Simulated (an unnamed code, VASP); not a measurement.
**SnPHO3 in two plane-wave programs**

One calculation is typed for both programs; each brings its own data sets. How far apart do they land? The cell is taken from a series of runs on this material, whose earlier steps may have relaxed, scaled, displaced or heated it; both programs get it as it stands.

Method: plane waves, with VASP 6.6.1 beside it; PBE, in the unnamed code.

### 1. The starting structure

Symmetry: Cc, No. 9, monoclinic system. Conventional cell: a = 6.793 Å, b = 12.347 Å, c = 4.633 Å, α = 90.00°, β = 119.91°, γ = 90.00°. Nearest to Sn lie 3 O at 2.17 to 2.25 Å. Nearest to H lie 1 P at 1.41 Å. Nearest to P lie 1 H at 1.41 Å and 3 O at 1.54 to 1.55 Å. O has 1 P at 1.54 Å and 1 Sn at 2.25 Å nearest. O has 1 P at 1.54 Å and 1 Sn at 2.17 Å nearest. Nearest to O lie 1 P at 1.55 Å and 1 Sn at 2.17 Å. Farther neighbours and most contacts between anions are not listed.

### 2. The unnamed code: G0W0 gap, PBE

The unnamed code runs on its PAW soft_1 files.

Quasiparticle shifts depend on high empty states and on the cores, so they are the hardest test of two PAW sets.

input.yaml reads:

```yaml
crystal:
  lattice:
    - [3.396336, -6.1734, 0.0]
    - [3.396336, 6.1734, 0.0]
    - [-2.3101938725, 0.0, 4.0161146174]
  atoms:
    - { symbol: Sn, position: [0.0409366596, 0.7706462133, 0.9419380657] }
    - { symbol: Sn, position: [0.7706462133, 0.0409366596, 0.4419380657] }
    - { symbol: H, position: [0.4024485663, 0.2940348643, 0.9029233017] }
    - { symbol: H, position: [0.2940348643, 0.4024485663, 0.4029233017] }
    - { symbol: P, position: [0.6357651734, 0.3652921115, 0.1089921134] }
    - { symbol: P, position: [0.3652921115, 0.6357651734, 0.6089921134] }
    - { symbol: O, position: [0.7661188304, 0.6129676473, 0.4152551996] }
    - { symbol: O, position: [0.6129676473, 0.7661188304, 0.9152551996] }
    - { symbol: O, position: [0.564201186, 0.1396317918, 0.1791805295] }
    - { symbol: O, position: [0.1396317918, 0.564201186, 0.6791805295] }
    - { symbol: O, position: [0.7888262016, 0.3998507544, 0.9085807901] }
    - { symbol: O, position: [0.3998507544, 0.7888262016, 0.4085807901] }
kpoints:
  mp_grid: { grid: [2, 2, 4] }
hamiltonian:
  xc: pbe
  pseudopotentials: { kind: paw, paw: { folder: soft_1 } }
scf:
  occupations: { method: fixed }
gw:
  n_empty_bands: 659
  ecut_chi: 140
  qp_bands: [v4, c4]
  qp_kpoints: band_edges
  screening: { model: contour_deformation }
```

Run with:

```bash
dft run input.yaml --threads 2 --pin off --max-ram 92160MiB --backend cuda --events-out ev --progress --plain --runs-dir out --devices 1 --max-vram 13GiB
```

Numbers of over 12 decimals in the logs are rounded to 6 here.

What it wrote:

```text
GPUs: using 1 of 1 available (devices: 1).
Engine: dft, x86_64-unknown-linux-gnu
Pseudopotentials: kind: paw
Pseudopotential: Sn, paw, valence charge 14, recommended cutoff 420 eV (normal), soft_1/Sn.paw
Pseudopotential: H, paw, valence charge 1, recommended cutoff 420 eV (normal), soft_1/H.paw
Pseudopotential: P, paw, valence charge 5, recommended cutoff 420 eV (normal), soft_1/P.paw
Pseudopotential: O, paw, valence charge 6, recommended cutoff 420 eV (normal), soft_1/O.paw
Functional definition: PBE
  parameter kappa = 0.804
  parameter beta = 0.066725
  exchange = pbe_x(kappa = kappa, mu = beta*pi^2/3)
  correlation = pbe_c(beta = beta)
device memory: the entry about to start is reckoned to put 2.1 GiB on a device that reports 55.6 GiB free (of which the cap on the GPU budget leaves the run 13.0 GiB)
GPU FFT provider: cuFFT
GPU libraries: cuBLAS 13.8.2, cuFFT 12.4.0, cuSOLVER 12.3.4
Crystal: 12 atoms, lattice volume = 168.411 Å³
Basis set: ecut = 420 eV, 3293 PW (Γ)
Bands: 50, of which v1, the nominal top of the filled ones, is band 38 counted from 1 (37 counted from 0)
Symmetry: 2 space group operations
Space group: Cc (ITA 9), of the structure as read, at distance tolerance 5.5e-5 Å
k-points: 9 of 16 (time reversal used)
Non-local potential: Sn, projectors of the file, l = 0: 2, l = 1: 2, l = 2: 2, l = 3: 1
Non-local potential: H, projectors of the file, l = 0: 2, l = 1: 1
Non-local potential: P, projectors of the file, l = 0: 2, l = 1: 2, l = 2: 1
Non-local potential: O, projectors of the file, l = 0: 2, l = 1: 2, l = 2: 1
PAW form: soft (Blöchl's): semilocal exchange-correlation on the pseudo side does not see the compensation charge
PAW one-centre angular grid: Sn, 590 points (default); XC on 64 Gauss nodes
PAW one-centre angular grid: H, 110 points (default); XC on 64 Gauss nodes
PAW one-centre angular grid: P, 110 points (default); XC on 64 Gauss nodes
PAW one-centre angular grid: O, 110 points (default); XC on 64 Gauss nodes
Initial density: superposition of atomic densities (chi_scale 0.1, normalization cell, long waves kept (reshape's long-wave potential 0.30 eV rms))
Initial wavefunctions: pseudopotential atomic-orbital guess
GPU buffer pool allocated for 73728 grid points (all kernels)
GPU transforms: local potential and band sums: pruned to the plane-wave sphere, on 48×48×32
Functional: x = pbe(κ = 0.804, μ = 0.219515), c = pbe(β = 0.066725)
SCF iter   1: F=—  HF=-17002.211056 eV  |F-HF|=—  |Δ(HF+E_count)|=         —  Δρ=7.96e-2  dr2=9.56e0  ethr=3.10e-3  ⟨swp⟩=5.0  Hψ=1796  notcnv=0  defer=81
preconditioner: auto → Resta (q_TF=auto, 2.389 Å⁻¹)  ε∞=2.9  [insulator: Δε(μ)=3.706 eV  Ē_g=18.022 eV  n_scr=42 (ndim 8)  ℏωp=24.9 eV  f_vac=0.029  ε∞_Penn≈2.9]
SCF iter   2: F=—  HF=-16999.803079 eV  |F-HF|=—  |Δ(HF+E_count)|=    2.41e0  Δρ=3.67e-2  dr2=1.71e0  ethr=3.10e-3  ⟨swp⟩=3.0  Hψ=936  notcnv=0  defer=88
SCF iter   3: F=—  HF=-16999.449548 eV  |F-HF|=—  |Δ(HF+E_count)|=   3.54e-1  Δρ=1.47e-2  dr2=3.35e-1  ethr=2.26e-3  ⟨swp⟩=3.9  Hψ=813  notcnv=0  defer=88
SCF iter   4: F=—  HF=-16999.394572 eV  |F-HF|=—  |Δ(HF+E_count)|=   5.50e-2  Δρ=3.67e-3  dr2=1.87e-2  ethr=4.41e-4  ⟨swp⟩=2.4  Hψ=807  notcnv=0  defer=89
SCF iter   5: F=—  HF=-16999.401046 eV  |F-HF|=—  |Δ(HF+E_count)|=   6.47e-3  Δρ=1.21e-3  dr2=2.35e-3  ethr=2.46e-5  ⟨swp⟩=3.0  Hψ=634  notcnv=0  defer=90
SCF iter   6: F=—  HF=-16999.402555 eV  |F-HF|=—  |Δ(HF+E_count)|=   1.51e-3  Δρ=9.37e-4  dr2=1.29e-3  ethr=3.10e-6  ⟨swp⟩=2.9  Hψ=673  notcnv=0  defer=90
SCF iter   7: F=—  HF=-16999.402653 eV  |F-HF|=—  |Δ(HF+E_count)|=   9.75e-5  Δρ=1.72e-4  dr2=4.54e-5  ethr=1.70e-6  ⟨swp⟩=2.4  Hψ=607  notcnv=0  defer=90
SCF iter   8: F=—  HF=-16999.402737 eV  |F-HF|=—  |Δ(HF+E_count)|=   8.40e-5  Δρ=3.71e-5  dr2=2.67e-6  ethr=5.98e-8  ⟨swp⟩=3.0  Hψ=705  notcnv=0  defer=85
SCF iter   9: F=—  HF=-16999.402743 eV  |F-HF|=—  |Δ(HF+E_count)|=   6.46e-6  Δρ=1.95e-5  dr2=5.41e-7  ethr=3.51e-9  ⟨swp⟩=2.1  Hψ=704  notcnv=0  defer=85
SCF iter  10: F=—  HF=-16999.402743 eV  |F-HF|=—  |Δ(HF+E_count)|=   1.86e-7  Δρ=1.32e-5  dr2=2.26e-7  ethr=7.11e-10  ⟨swp⟩=2.7  Hψ=715  notcnv=0  defer=85
SCF iter  11: F=-16999.402743 eV  HF=-16999.402743 eV  |F-HF|=2.10e-9  |Δ(HF+E_count)|=   4.19e-9  Δρ=2.86e-6  dr2=1.29e-8  ethr=1.32e-10  ⟨swp⟩=14.8  Hψ=2299  notcnv=0
SCF 1 converged in 11 iterations: F = -16999.402743 eV  dr2 = 1.29e-8
  greatest PAW one-centre occupation: 0.993 electrons in one spin orbital (limit 2), on the Sn atom at site 0 (counted from 0), in its partial waves of l = 2
device memory: the entry about to start is reckoned to put 2.6 GiB on a device that reports 58.5 GiB free (of which the cap on the GPU budget leaves the run 13.0 GiB)
NSCF: frozen V_eff on 9 k-points
[...]
E_vpaw       = -922.147704  (= ΣTr[D̂ρ^β])
  E_aug_tail   = 0.003105  (compensation charges beyond the density's cutoff)
  E_ewald      = -4147.862587
  E_smearing   = -0.000000  (= −TS)
  E_closure    = 0.000000  (closes the sum)
  Σ components = -16999.402743   (vs F -16999.402743, Δ=0.00e0)
--- Band table (eV; the first three rows and the last of 9) ---
  k-point 0: bands = [... 34 lower, 3.1939, 3.3450, 4.1679, 5.0785, 8.8321, 10.0112, 10.0342, 10.3439, ... 8 higher]
  k-point 1: bands = [... 34 lower, 3.1656, 3.5685, 3.9915, 4.7623, 8.7958, 9.2885, 10.1200, 10.6812, ... 8 higher]
  k-point 2: bands = [... 34 lower, 3.5903, 3.5903, 4.1607, 4.1607, 8.4888, 8.4888, 10.6452, 10.6452, ... 8 higher]
  k-point 8: bands = [... 34 lower, 3.5953, 3.5953, 4.2349, 4.2349, 8.5058, 8.5058, 10.0163, 10.0163, ... 8 higher]
--- G₀W₀: contour deformation, 6 samples at zero and on the imaginary axis and 1 off it, 16 q-points, 659 empty bands' worth ---
  eigenvalues of the whole cell's RPA ε∞ on this k-mesh (on a slab, of 1 + 4πα/V) = 3.3896, 3.5530, 3.5700; static W/v taken at q = 0 is 0.284254
  bands read: the sum over 697 bands ends inside a degenerate multiplet in 2 slots, whose members it reads at an even weight; the widest, k=2: bands 697 to 698 (counted from 1) at 1/2 each
  gw.qp_kpoints: band_edges: 8 of 9 stored k-points solved, in 1 pass; an edge of the gap read off the rows below is read off those points alone
    valence top: of the k-points left out ik 7 came nearest to being solved in a further pass, in band 38 (counted from 1, as in the quasiparticle table): it holds the edge there only if its correction is more favourable than any solved in that band by at least 0.776 eV; those differ by 0.141 eV
    conduction bottom: of the k-points left out ik 7 came nearest to being solved in a further pass, in band 39 (counted from 1, as in the quasiparticle table): it holds the edge there only if its correction is more favourable than any solved in that band by at least 0.499 eV; those differ by 0.153 eV
    ik  band        ε_KS         Σx   Σc(E_QP)       V_xc       Z   E_QP_lin       E_QP  E_QP is
     0    35      3.1939   -24.4728     4.1418   -19.1642  0.7582     2.0044     2.0271  root
     0    36      3.3450   -25.7857     4.6430   -20.0481  0.7489     2.2293     2.2503  root
     0    37      4.1679   -21.7280     2.7540   -17.8143  0.7779     2.9897     3.0083  root
     0    38      5.0785   -20.4165     1.8160   -17.5581  0.7899     4.0242     4.0362  root
     0    39      8.8321    -7.9077    -3.6902   -12.2654  0.8187     9.5045     9.4997  root
     0    40     10.0112    -7.1293    -3.9595   -11.7685  0.8114    10.6970    10.6909  root
     0    41     10.0342    -9.4676    -3.8183   -14.0982  0.8044    10.8548    10.8464  root
     0    42     10.3439    -8.5432    -3.9470   -13.2813  0.8055    11.1434    11.1351  root
     1    35      3.1656   -24.7862     4.3124   -19.3128  0.7539     1.9808     2.0047  root
     1    36      3.5685   -25.4143     4.4110   -19.9274  0.7528     2.4730     2.4926  root
     1    37      3.9915   -21.4868     2.7717   -17.5568  0.7766     2.8140     2.8333  root
     1    38      4.7623   -20.4316     1.9853   -17.3710  0.7875     3.6732     3.6869  root
     1    39      8.7958    -8.2571    -3.6990   -12.6244  0.8163     9.4690     9.4641  root
     1    40      9.2885    -7.7162    -3.6048   -11.9436  0.8111     9.9157     9.9111  root
     1    41     10.1200    -8.6356    -3.8930   -13.3271  0.8080    10.9266    10.9185  root
     1    42     10.6812    -8.8429    -3.9201   -13.6234  0.8062    11.5514    11.5417  root
     2    35      3.5903   -25.1535     4.2296   -19.8463  0.7548     2.4933     2.5127  root
     2    36      3.5903   -25.1535     4.2296   -19.8463  0.7548     2.4933     2.5127  root
     2    37      4.1607   -21.0560     2.5070   -17.4302  0.7796     3.0249     3.0420  root
     2    38      4.1607   -21.0560     2.5070   -17.4302  0.7796     3.0249     3.0420  root
     2    39      8.4888    -7.9107    -3.4608   -11.9508  0.8171     9.0715     9.0681  root
     2    40      8.4888    -7.9107    -3.4608   -11.9508  0.8171     9.0715     9.0681  root
     2    41     10.6452    -8.7731    -3.9249   -13.5379  0.8059    11.4943    11.4851  root
     2    42     10.6452    -8.7731    -3.9249   -13.5379  0.8059    11.4943    11.4851  root
[...]
8    35      3.5953   -25.2659     4.3384   -19.8338  0.7541     2.4817     2.5017  root
     8    36      3.5953   -25.2659     4.3384   -19.8338  0.7541     2.4817     2.5017  root
     8    37      4.2349   -20.7724     2.3034   -17.3507  0.7823     3.1002     3.1167  root
     8    38      4.2349   -20.7724     2.3034   -17.3507  0.7823     3.1002     3.1167  root
     8    39      8.5058    -7.6544    -3.4460   -11.6639  0.8188     9.0726     9.0694  root
     8    40      8.5058    -7.6544    -3.4460   -11.6639  0.8188     9.0726     9.0694  root
     8    41     10.0163    -8.2250    -3.9162   -12.9243  0.8102    10.8072    10.7994  root
     8    42     10.0163    -8.2250    -3.9162   -12.9243  0.8102    10.8072    10.7994  root
```

The job ended after 18 s (1 × NVIDIA H100 80GB HBM3 (shared by up to 6 runs) with 2 threads of AMD EPYC 7R13 (Zen 3), shared host; peak memory 2 GiB).

In the SCF lines HF is the Harris–Foulkes energy and dr2 the Hartree energy of the density residual, in eV; the loop may stop once dr2 is under the threshold and the program's other checks hold. Hψ counts applications of the Hamiltonian.

[end of part 1 of 2]

[Lines on the potential files, build, host, timing and source positions are cut from VASP's logs without a mark.]

[Logs are printed without paths, hosts, clocks, repeated set-up lines and the standing remarks that a program may print on its own settings, such as how far it seeks lower states.]

[Hosts, paths, dates, database ids (printed as entryN), source tags and the programs' standing remarks are cut or masked in the printed files.]

[VASP runs that did not converge can be left out without a line of their own.]
